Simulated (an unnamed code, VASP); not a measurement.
# AlCo: VASP beside the unnamed code

Wanted: the spread between two codes on one cell, functional and k mesh. The cell is taken from a series of runs on this material, whose earlier steps may have relaxed, scaled, displaced or heated it; both programs get it as it stands.

Calculated with the unnamed code; plane waves, with VASP 6.6.1 beside it; PBEsol.

### Step 1. Set-up

The structure is trigonal, space group R-3m (No. 166). Conventional cell: a = 3.832 Å, b = 3.832 Å, c = 5.003 Å, α = 90.00°, β = 90.00°, γ = 120.00°. Nearest to Al lie 8 Co at 2.36 to 2.50 Å. Nearest to Co lie 8 Al at 2.36 to 2.50 Å. Farther neighbours are not listed.

### Step 2. The unnamed code: zone-centre phonons, PBEsol

The unnamed code runs on its PAW soft_1 files.

Second derivatives magnify differences that forces hide, and they need a tight electronic threshold.

Contents of input.yaml:

```yaml
crystal:
  lattice:
    - [2.7690345474, 0.059713976, 0.059713976]
    - [0.059713976, 2.7690345474, 0.059713976]
    - [0.059713976, 0.059713976, 2.7690345474]
  atoms:
    - { symbol: Al, position: [0.0, 0.0, 0.0] }
    - { symbol: Co, position: [0.5, 0.5, 0.5] }
kpoints:
  mp_grid: { grid: [16, 16, 16] }
hamiltonian:
  xc: pbesol
  pseudopotentials: { kind: paw, paw: { folder: soft_1 }, xc_functional: pbe }
scf:
  occupations: { method: methfessel_paxton, width: 0.2 }
output:
  eigenvalues: true
phonons:
  method: dfpt
```

Launch:

```bash
> dft run input.yaml --threads 4 --pin off --max-ram 10240MiB --backend cpu --events-out ev --progress --plain --runs-dir out
```

Numbers of over 12 decimals in the logs are rounded to 6 here.

Log:

```text
Engine: dft, aarch64-unknown-linux-gnu
Pseudopotentials: kind: paw
Pseudopotential: Al, paw, valence charge 3, recommended cutoff 420 eV (normal), soft_1/Al.paw
Pseudopotential: Co, paw, valence charge 17, recommended cutoff 420 eV (normal), soft_1/Co.paw
Functional definition: PBEsol
  exchange = pbesol_x
  correlation = pbesol_c
Crystal: 2 atoms, lattice volume = 21.203 Å³
Basis set: ecut = 420 eV, 419 PW (Γ), exchange–correlation on 40×40×40 points (8 copies of the dense FFT grid, shifted against one another)
Bands: 14, of which v1, the nominal top of the filled ones, is band 10 counted from 1 (9 counted from 0)
Symmetry: 12 space group operations
k-points: 1098 of 4096 (irreducible under 2 space group operations, time reversal used)
Non-local potential: Al, projectors of the file, l = 0: 2, l = 1: 2, l = 2: 1
Non-local potential: Co, projectors of the file, l = 0: 3, l = 1: 2, l = 2: 3, l = 3: 1
PAW form: soft (Blöchl's): semilocal exchange-correlation on the pseudo side does not see the compensation charge
PAW frozen core: Al, regenerated for the run's functional, and the local potential with it (the file was generated under x = pbe(κ = 0.804, μ = 0.219515), c = pbe(β = 0.066725))
PAW frozen core: Co, regenerated for the run's functional, and the local potential with it (the file was generated under x = pbe(κ = 0.804, μ = 0.219515), c = pbe(β = 0.066725))
PAW one-centre angular grid: Al, 110 points (default); XC on 64 Gauss nodes
PAW one-centre angular grid: Co, 590 points (default); XC on 64 Gauss nodes
Initial density: superposition of atomic densities (chi_scale 0.1, normalization cell, long waves kept (reshape's long-wave potential 0.00 eV rms))
Initial wavefunctions: pseudopotential atomic-orbital guess
Functional: x = pbesol(κ = 0.804, μ = 0.123457), c = pbesol(β = 0.046)
SCF iter   1: F=—  HF=-5618.861486 eV  |F-HF|=—  |Δ(HF+E_count)|=         —  Δρ=6.30e-2  dr2=6.93e-1  ethr=3.10e-3  ⟨swp⟩=4.1  Hψ=69972  notcnv=0
preconditioner: auto → none  [metal: Δε(μ)=0.003 eV  Ē_g=9.110 eV  σ=0.200 eV  W_gap=0.01  n_scr=6 (ndim 8)  ℏωp=27.9 eV  f_vac=0.000  D(μ)=0.76/eV (n_scr^D=6)  sad-step TF]
SCF iter   2: F=—  HF=-5618.846199 eV  |F-HF|=—  |Δ(HF+E_count)|=   1.53e-2  S|Δr|=    0.00e0  Δρ=7.11e-2  dr2=9.25e-1  ethr=3.10e-3  ⟨swp⟩=1.0  Hψ=24179  notcnv=0
SCF iter   3: F=—  HF=-5618.675425 eV  |F-HF|=—  |Δ(HF+E_count)|=   1.71e-1  S|Δr|=    0.00e0  Δρ=1.39e-2  dr2=3.22e-2  ethr=3.10e-3  ⟨swp⟩=2.0  Hψ=19765  notcnv=0
SCF iter   4: F=—  HF=-5618.668952 eV  |F-HF|=—  |Δ(HF+E_count)|=   6.47e-3  S|Δr|=    0.00e0  Δρ=7.36e-4  dr2=3.94e-5  ethr=1.61e-4  ⟨swp⟩=1.1  Hψ=23426  notcnv=0  defer=9
SCF iter   5: F=—  HF=-5618.668977 eV  |F-HF|=—  |Δ(HF+E_count)|=   2.42e-5  S|Δr|=    0.00e0  Δρ=2.81e-4  dr2=9.52e-6  ethr=1.97e-7  ⟨swp⟩=2.1  Hψ=22019  notcnv=0  defer=9
SCF iter   6: F=—  HF=-5618.668977 eV  |F-HF|=—  |Δ(HF+E_count)|=   4.17e-7  S|Δr|=    0.00e0  Δρ=2.85e-5  dr2=1.16e-7  ethr=4.76e-8  ⟨swp⟩=2.4  Hψ=22063  notcnv=0  defer=9
SCF iter   7: F=—  HF=-5618.668972 eV  |F-HF|=—  |Δ(HF+E_count)|=   4.63e-6  S|Δr|=    0.00e0  Δρ=2.48e-6  dr2=4.60e-10  ethr=5.79e-10  ⟨swp⟩=2.4  Hψ=20761  notcnv=0  defer=9
SCF iter   8: F=—  HF=-5618.668972 eV  |F-HF|=—  |Δ(HF+E_count)|=  2.44e-10  S|Δr|=    0.00e0  Δρ=4.09e-7  dr2=1.29e-11  ethr=2.30e-12  ⟨swp⟩=2.2  Hψ=25663  notcnv=0  defer=9
SCF iter   9: F=-5618.668972 eV  HF=-5618.668972 eV  |F-HF|=0.00e0  |Δ(HF+E_count)|=  9.09e-12  S|Δr|=    0.00e0  Δρ=2.96e-8  dr2=7.46e-14  ethr=1.00e-12  ⟨swp⟩=5.0  Hψ=60208  notcnv=0
SCF 1 converged in 9 iterations: F = -5618.668972 eV  dr2 = 7.46e-14
  greatest PAW one-centre occupation: 1.001 electrons in one spin orbital (limit 2), on the Co atom at site 1 (counted from 0), in its partial waves of l = 1
DFPT response loops at Γ: preconditioner auto → Kerker (q_TF=auto, 2.702 Å⁻¹) (partly filled bands, converged f_vac=0.000); β = 1.00, the filter's whole step (`scf.mixing.beta` (0.50) is not read by the response loops under this deck's `scf.mixing.preconditioner`; to damp them name `kerker` or `kerker_dos`, under which they read `scf.mixing.beta`, and type it under 1.00, their step now; both keys bind the ground state too); Broyden in place of MSR1
SCF converged after 9 iterations
Stability not checked: this state was not tested for a lower state beside it, because cold or Methfessel-Paxton smearing, or corrected tetrahedra, fill the levels in a way that the test cannot read (fill_not_monotonic; see scf.lower_state_search)
Free energy (F): -5618.668972 eV
Harris-Foulkes:  -5618.668972 eV  (|F-HF|=0.00e0)
Internal energy: -5618.671338 eV  (E = F + TS)
E sigma→0 (E₀):  -5618.669564 eV
Entropy (-TS):   0.002366 eV (1.183 meV/atom)
Fermi energy:    15.922557 eV
Step filling:    the computed levels leave a gap of 0.0135 eV = 0.1 smearing widths at the electron count; against every level under it full and every level over it empty, smearing changes F+E_penalty+E_count by +0.596 meV and its σ→0 estimate by +4.88e-3 meV
--- Per-component energies (eV) ---
  E_band       = -258.318916
  E_kinetic    = 325.787894
  E_local      = -3383.970371  (includes V_loc(G=0)·N_el)
  E_nonlocal   = 451.100301
  E_hartree    = 1534.416237
  E_xc         = -132.891870
  E_vxc        = -152.705954  (∫ρ·V_xc dr)
  E_paw        = -2001.132163  (= ΣΔE_a)
  E_vpaw       = -567.363227  (= ΣTr[D̂ρ^β])
  E_aug_tail   = -0.000013  (compensation charges beyond the density's cutoff)
  E_ewald      = -2412.188910
  E_core_change = 0.207559  (= ΣΔE_core)
  E_smearing   = 0.002366  (= −TS)
  E_closure    = 0.000000  (closes the sum)
  Σ components = -5618.668972   (vs F -5618.668972, Δ=0.00e0)
--- Band table (eV; the first three rows and the last of 1098) ---
  k-point 0: bands = [... 6 lower, 12.4972, 14.8976, 14.8976, 15.0957, 22.2364, 22.2364, 22.5654, 25.0376]
  k-point 1: bands = [... 6 lower, 12.5205, 14.8511, 14.8842, 15.0709, 21.5309, 22.3464, 22.5802, 25.0214]
  k-point 2: bands = [... 6 lower, 12.5875, 14.7236, 14.8180, 15.0331, 20.1523, 22.6633, 22.8747, 24.9750]
  k-point 1097: bands = [... 6 lower, 11.6224, 15.6649, 15.6649, 17.4372, 18.6116, 18.6116, 21.0711, 21.1631]
--- Phonons (Γ-DFPT): 2 representative perturbations + reference, on 1098 of 4096 k-points (Σ response iterations 6) ---
  k mesh reduced under 2 symmetry operations, with k and −k counted as one. Each operation leaves every solved perturbation unchanged. A smaller set is not used because it would not reduce the number of displacements times k-points to solve
  ASR residual: 5.961e-6 → 0.000e0 eV/Å²; symmetrization residual: 6.764e-7 eV/Å²
  ASR residual per site (eV/Å²): 4.47e-6 5.96e-6
  Γ frequencies (cm⁻¹): 0.00 0.00 0.00 316.69 406.18 406.18
  non-analytic LO–TO correction: not included (Born effective charges unavailable; polar crystals: no LO–TO splitting at Γ)
```

It took 17 s on 4 threads of Arm Neoverse V2, shared host; peak memory 1.2 GiB.

### Step 3. VASP: zone-centre phonons, PBEsol

The same cell, functional, mesh and smearing now go to VASP, with its own data sets.

Lines of VASP's logs that name or quote its potential files are left out.

Contents of INCAR:

```
SYSTEM = AlCo
PREC = Accurate
ENCUT = 600
EDIFF = 1E-08
NELM = 120
ISMEAR = 1
SIGMA = 0.2
LREAL = .FALSE.
ALGO = Normal
GGA = PS
NBANDS = 12
LASPH = .TRUE.
LORBIT = 11
LWAVE = .FALSE.
LCHARG = .FALSE.
ISIF = 2
IBRION = 8
GGA_COMPAT = .FALSE.
KPAR = 2
```

Contents of POSCAR:

```
AlCo
1.0
    2.7690345474      0.0597139760      0.0597139760
    0.0597139760      2.7690345474      0.0597139760
    0.0597139760      0.0597139760      2.7690345474
Al Co
1 1
Direct
    0.0000000000      0.0000000000      0.0000000000
    0.5000000000      0.5000000000      0.5000000000
```

Contents of KPOINTS:

```
Automatic mesh
0
Gamma
16 16 16
0 0 0
```

PAW data sets: Al and Co (PBE family, release 64).

Launch:

```bash
> mpirun -np 2 vasp_std
```

Log:

```text
[banner, memory and clock lines left out]
running    2 mpi-ranks, on    1 nodes
 distrk:  each k-point on    1 cores,    2 groups
 distr:  one band on    1 cores,    1 groups

 POSCAR found type information on POSCAR AlCo
 POSCAR found :  2 types and       2 ions
|                                                                             |
|               ----> ADVICE to this user running VASP <----                  |
|                                                                             |
|     You enforced a specific xc type in the INCAR file but a different       |
|     [... a line on the potential file left out ...]
|     I HOPE YOU KNOW WHAT YOU ARE DOING!                                     |
|                                                                             |

 LDA part: xc-table for (Slater+PW92), standard interpolation
 POSCAR, INCAR and KPOINTS ok, starting setup
 FFT: planning ... GRIDC
 FFT: planning ... GRID_SOFT
 FFT: planning ... GRID
 WAVECAR not read
 entering main loop
       N       E                     dE             d eps       ncg     rms          rms(c)
DAV:   1     0.408898928582E+02    0.40890E+02   -0.58975E+03 10076   0.122E+03
DAV:   2    -0.130717979409E+02   -0.53962E+02   -0.49869E+02 10348   0.196E+02
DAV:   3    -0.148676135922E+02   -0.17958E+01   -0.17822E+01 11924   0.420E+01
DAV:   4    -0.148948951579E+02   -0.27282E-01   -0.27273E-01 11324   0.469E+00
DAV:   5    -0.148958005520E+02   -0.90539E-03   -0.90537E-03 12216   0.933E-01    0.140E+01
DAV:   6    -0.171841010796E+02   -0.22883E+01   -0.61846E+01 11168   0.110E+02    0.165E+01
DAV:   7    -0.130254347062E+02    0.41587E+01   -0.28651E+01 11284   0.699E+01    0.204E+00
DAV:   8    -0.129857040357E+02    0.39731E-01   -0.19671E-01 11056   0.373E+00    0.115E+00
DAV:   9    -0.129707043884E+02    0.15000E-01   -0.25502E-02 13520   0.206E+00    0.295E-01
DAV:  10    -0.129702886788E+02    0.41571E-03   -0.48273E-04 12036   0.220E-01    0.162E-01
DAV:  11    -0.129702629785E+02    0.25700E-04   -0.24289E-05 12168   0.399E-02    0.998E-03
DAV:  12    -0.129702623648E+02    0.61378E-06   -0.33801E-06 12768   0.216E-02    0.512E-03
DAV:  13    -0.129702623721E+02   -0.73064E-08   -0.11875E-07 12968   0.299E-03    0.114E-03
DAV:  14    -0.129702623909E+02   -0.18788E-07   -0.37106E-09  6908   0.577E-04    0.318E-04
DAV:  15    -0.129702623977E+02   -0.68010E-08   -0.71101E-10  5768   0.398E-04
   1 F= -.12970262E+02 E0= -.12971028E+02  d E =0.229643E-02
 Linear response reoptimize wavefunctions to high precision
DAV:   1    -0.129702623982E+02   -0.52569E-09   -0.16393E-10  6452   0.147E-04
DAV:   2    -0.129702623982E+02   -0.20464E-11   -0.35819E-11  5600   0.659E-05
 Linear response DOF=           2
 Linear response progress:
  Degree of freedom:   1/  2
       N       E                     dE             d eps       ncg     rms          rms(c)
RMM:   1    -0.628729468275E-02   -0.62873E-02    0.33941E-04 59110   0.656E-01
RMM:   2    -0.592814852149E-02    0.35915E-03   -0.14555E-04 40013   0.237E-01    0.627E-02
RMM:   3    -0.591320954153E-02    0.14939E-04   -0.11988E-04 43007   0.868E-02    0.308E-02
RMM:   4    -0.599761669491E-02   -0.84407E-04   -0.46660E-05 43054   0.517E-02    0.605E-03
RMM:   5    -0.600702525856E-02   -0.94086E-05   -0.29457E-06 44297   0.127E-02    0.226E-03
RMM:   6    -0.600973306978E-02   -0.27078E-05   -0.14210E-07 45458   0.278E-03    0.703E-04
RMM:   7    -0.600960967246E-02    0.12340E-06   -0.15143E-08 43658   0.115E-03    0.615E-04
RMM:   8    -0.600952084364E-02    0.88829E-07   -0.39466E-09 43784   0.549E-04    0.307E-04
RMM:   9    -0.600977551972E-02   -0.25468E-06   -0.54744E-10 48300   0.168E-04    0.796E-05
RMM:  10    -0.600979217316E-02   -0.16653E-07    0.49613E-12 47558   0.564E-05    0.366E-05
RMM:  11    -0.600981449281E-02   -0.22320E-07    0.19313E-11 48670   0.209E-05    0.290E-06
RMM:  12    -0.600981367662E-02    0.81618E-09   -0.52129E-11 46992   0.965E-06    0.144E-06
 first order change of Fermi-energy  -0.42269E-04
 force on displaced ion       1 direction 1 :  -9.833   1.480   1.480
 Linear response progress:
  Degree of freedom:   2/  2
       N       E                     dE             d eps       ncg     rms          rms(c)
RMM:   1    -0.167954433713E+00   -0.16795E+00   -0.10343E-01 39094   0.262E+00
RMM:   2    -0.167691688031E+00    0.26275E-03   -0.27906E-03 39920   0.558E-01    0.173E-01
RMM:   3    -0.167597839326E+00    0.93849E-04   -0.18827E-04 41814   0.116E-01    0.104E-01
RMM:   4    -0.167984984242E+00   -0.38714E-03   -0.24301E-04 44612   0.119E-01    0.750E-03
RMM:   5    -0.167950563102E+00    0.34421E-04   -0.58487E-06 46426   0.252E-02    0.536E-03
RMM:   6    -0.167928452487E+00    0.22111E-04   -0.33161E-07 41891   0.685E-03    0.372E-03
RMM:   7    -0.167902088821E+00    0.26364E-04   -0.12785E-07 39363   0.514E-03    0.409E-04
RMM:   8    -0.167895593464E+00    0.64954E-05   -0.27067E-08 48208   0.150E-03    0.210E-04
RMM:   9    -0.167897112848E+00   -0.15194E-05   -0.54891E-09 48322   0.509E-04    0.450E-05
RMM:  10    -0.167897072294E+00    0.40554E-07   -0.24688E-09 49401   0.178E-04    0.223E-05
RMM:  11    -0.167897012222E+00    0.60071E-07   -0.19998E-09 49755   0.725E-05    0.702E-06
RMM:  12    -0.167897073853E+00   -0.61631E-07   -0.20332E-09 49981   0.420E-05    0.307E-06
RMM:  13    -0.167897087906E+00   -0.14053E-07   -0.20171E-09 49850   0.328E-05    0.719E-07
RMM:  14    -0.167897083768E+00    0.41377E-08   -0.20892E-09 46466   0.282E-05    0.196E-07
 first order change of Fermi-energy  -0.85893E-03
 force on displaced ion       2 direction 1 :  -9.836   1.480   1.480
 Linear response finished
```

OUTCAR, selected parts (step 3):

```text
ion  position               nearest neighbor table
   1  0.000  0.000  0.000-   2 2.36   2 2.36   2 2.36   2 2.36   2 2.36   2 2.36   2 2.50   2 2.50

  LATTYP: Found a trigonal (rhomboedric) cell.
 ALAT       =     2.7703219745
 COS(alpha) =     0.0435543523

 Subroutine GETGRP returns: Found 12 space group operations
 (whereof 12 operations were pure point group operations)

The static configuration has the point symmetry D_3d.

 Found    417 irreducible k-points:

   k-points           NKPTS =    417   k-points in BZ     NKDIM =    417   number of bands    NBANDS=     12

   dimension x,y,z NGX =    24 NGY =   24 NGZ =   24
   dimension x,y,z NGXF=    48 NGYF=   48 NGZF=   48

   ENCUT  =  600.0 eV  44.10 Ry    6.64 a.u.   5.53  5.53  5.53*2*pi/ulx,y,z

   NELECT =      12.0000    total number of electrons

 k-points in reciprocal lattice and weights: Automatic mesh
   0.00000000  0.00000000  0.00000000       0.000
   0.06250000  0.00000000  0.00000000       0.001
   0.12500000  0.00000000  0.00000000       0.001
   0.18750000  0.00000000  0.00000000       0.001
   0.25000000  0.00000000  0.00000000       0.001
   0.31250000 -0.00000000 -0.00000000       0.001
   0.37500000  0.00000000  0.00000000       0.001
   0.43750000 -0.00000000 -0.00000000       0.001
   0.50000000  0.00000000  0.00000000       0.001
[...]
-0.43750000  0.50000000  0.43750000       0.001
   0.50000000  0.50000000  0.50000000       0.000

 average (electrostatic) potential at core
       1 -67.5791       2 -76.5410

  Total        1.8277872      1.8277872      1.8277872     -0.9048366     -0.9048366     -0.9048366
  in kB      138.1174961    138.1174961    138.1174961    -68.3743545    -68.3743545    -68.3743545
  external PRESSURE =     138.1174961 kB  Pullay stress =       0.0000000 kB

  energy-cutoff  :      600.00
  volume of cell :       21.20
      direct lattice vectors                 reciprocal lattice vectors
     2.769034547  0.059713976  0.059713976     0.361465799 -0.007630427 -0.007630427
     0.059713976  2.769034547  0.059713976    -0.007630427  0.361465799 -0.007630427
     0.059713976  0.059713976  2.769034547    -0.007630427 -0.007630427  0.361465799

 POSITION                                       TOTAL-FORCE (eV/Angst)
 -----------------------------------------------------------------------------------
      0.00000      0.00000      0.00000         0.000000      0.000000      0.000000
      1.44423      1.44423      1.44423        -0.000000     -0.000000     -0.000000
 -----------------------------------------------------------------------------------
    total drift:                                0.000000      0.000000     -0.000000

 Eigenvectors and eigenvalues of the dynamical matrix
 ----------------------------------------------------

   1 f  =   12.223190 THz    76.800568 2PiTHz  407.721730 cm-1    50.551029 meV
             X         Y         Z           dx          dy          dz
      0.000000  0.000000  0.000000    -0.338107   -0.338107    0.676213
      1.444231  1.444231  1.444231     0.228802    0.228802   -0.457605

   2 f  =   12.223190 THz    76.800568 2PiTHz  407.721730 cm-1    50.551029 meV
             X         Y         Z           dx          dy          dz
      0.000000  0.000000  0.000000    -0.585618    0.585618    0.000000
      1.444231  1.444231  1.444231     0.396297   -0.396297    0.000000

   3 f  =    9.528149 THz    59.867128 2PiTHz  317.824849 cm-1    39.405241 meV
             X         Y         Z           dx          dy          dz
      0.000000  0.000000  0.000000    -0.478145   -0.478145   -0.478145
      1.444231  1.444231  1.444231     0.323590    0.323590    0.323590

   4 f/i=    0.000743 THz     0.004668 2PiTHz    0.024781 cm-1     0.003072 meV
             X         Y         Z           dx          dy          dz
      0.000000  0.000000  0.000000    -0.226940    0.457600   -0.230660
      1.444231  1.444231  1.444231    -0.335354    0.676206   -0.340852

   5 f/i=    0.000743 THz     0.004668 2PiTHz    0.024781 cm-1     0.003072 meV
             X         Y         Z           dx          dy          dz
      0.000000  0.000000  0.000000     0.397367   -0.002148   -0.395219
      1.444231  1.444231  1.444231     0.587199   -0.003174   -0.584025

   6 f/i=    0.000866 THz     0.005442 2PiTHz    0.028891 cm-1     0.003582 meV
             X         Y         Z           dx          dy          dz
      0.000000  0.000000  0.000000    -0.323590   -0.323590   -0.323590
      1.444231  1.444231  1.444231    -0.478145   -0.478145   -0.478145

 ELASTIC MODULI CONTR FROM IONIC RELAXATION (kBar)
 Direction    XX          YY          ZZ          XY          YZ          ZX
 --------------------------------------------------------------------------------
 XX           0.0000      0.0000      0.0000      0.0000      0.0000      0.0000
 YY           0.0000      0.0000      0.0000      0.0000      0.0000      0.0000
 ZZ           0.0000      0.0000      0.0000      0.0000      0.0000      0.0000
 XY           0.0000      0.0000      0.0000      0.0000      0.0000      0.0000
 YZ           0.0000      0.0000      0.0000      0.0000      0.0000      0.0000
 ZX           0.0000      0.0000      0.0000      0.0000      0.0000      0.0000
 --------------------------------------------------------------------------------
```

This run has no spin polarisation, so a moment on Co, if there is one, isn't seen.

### Step 4. Differences

Known differences besides the potentials themselves: the data sets hold 20 valence electrons in the unnamed code (on its PAW soft_1 files) and 12 in VASP; the cutoff is 420 eV in the unnamed code and 600 eV in VASP; the unnamed code makes its cores anew for this functional, VASP keeps those of its PBE data sets. Total energies have different zeros and are not compared.

The two programs side by side:

```csv
quantity,unnamed code,VASP,difference
optical mode 1 (cm⁻¹),316.7,317.8,-0.36 %
optical mode 2 to 3 (cm⁻¹),406.2,407.7,-0.38 %
```

Modes are paired by rising frequency, not by their patterns, so a pair may set unlike modes beside each other; they are those without the splitting of longitudinal modes.

### Step 5. Results

```
r.m.s. difference of the optical zone-centre modes, each program's sorted by frequency (zone-centre phonons, PBEsol) : 1.4 cm⁻¹
```

The r.m.s. difference of the optical zone-centre modes, each program's sorted by frequency is 1.4 cm⁻¹ (zone-centre phonons, PBEsol). The data sets hold unlike numbers of valence electrons (20 in the unnamed code and 12 in VASP), so part of the differences may come from the potentials. How closely two codes agree says nothing of how well the functional describes the real material.

[Lines on the potential files, build, host, timing and source positions are cut from VASP's logs without a mark.]

[Logs are printed without paths, hosts, clocks, repeated set-up lines and the standing remarks that a program may print on its own settings, such as how far it seeks lower states.]

[Hosts, paths, dates, database ids (printed as entryN), source tags and the programs' standing remarks are cut or masked in the printed files.]

[VASP runs that did not converge can be left out without a line of their own.]
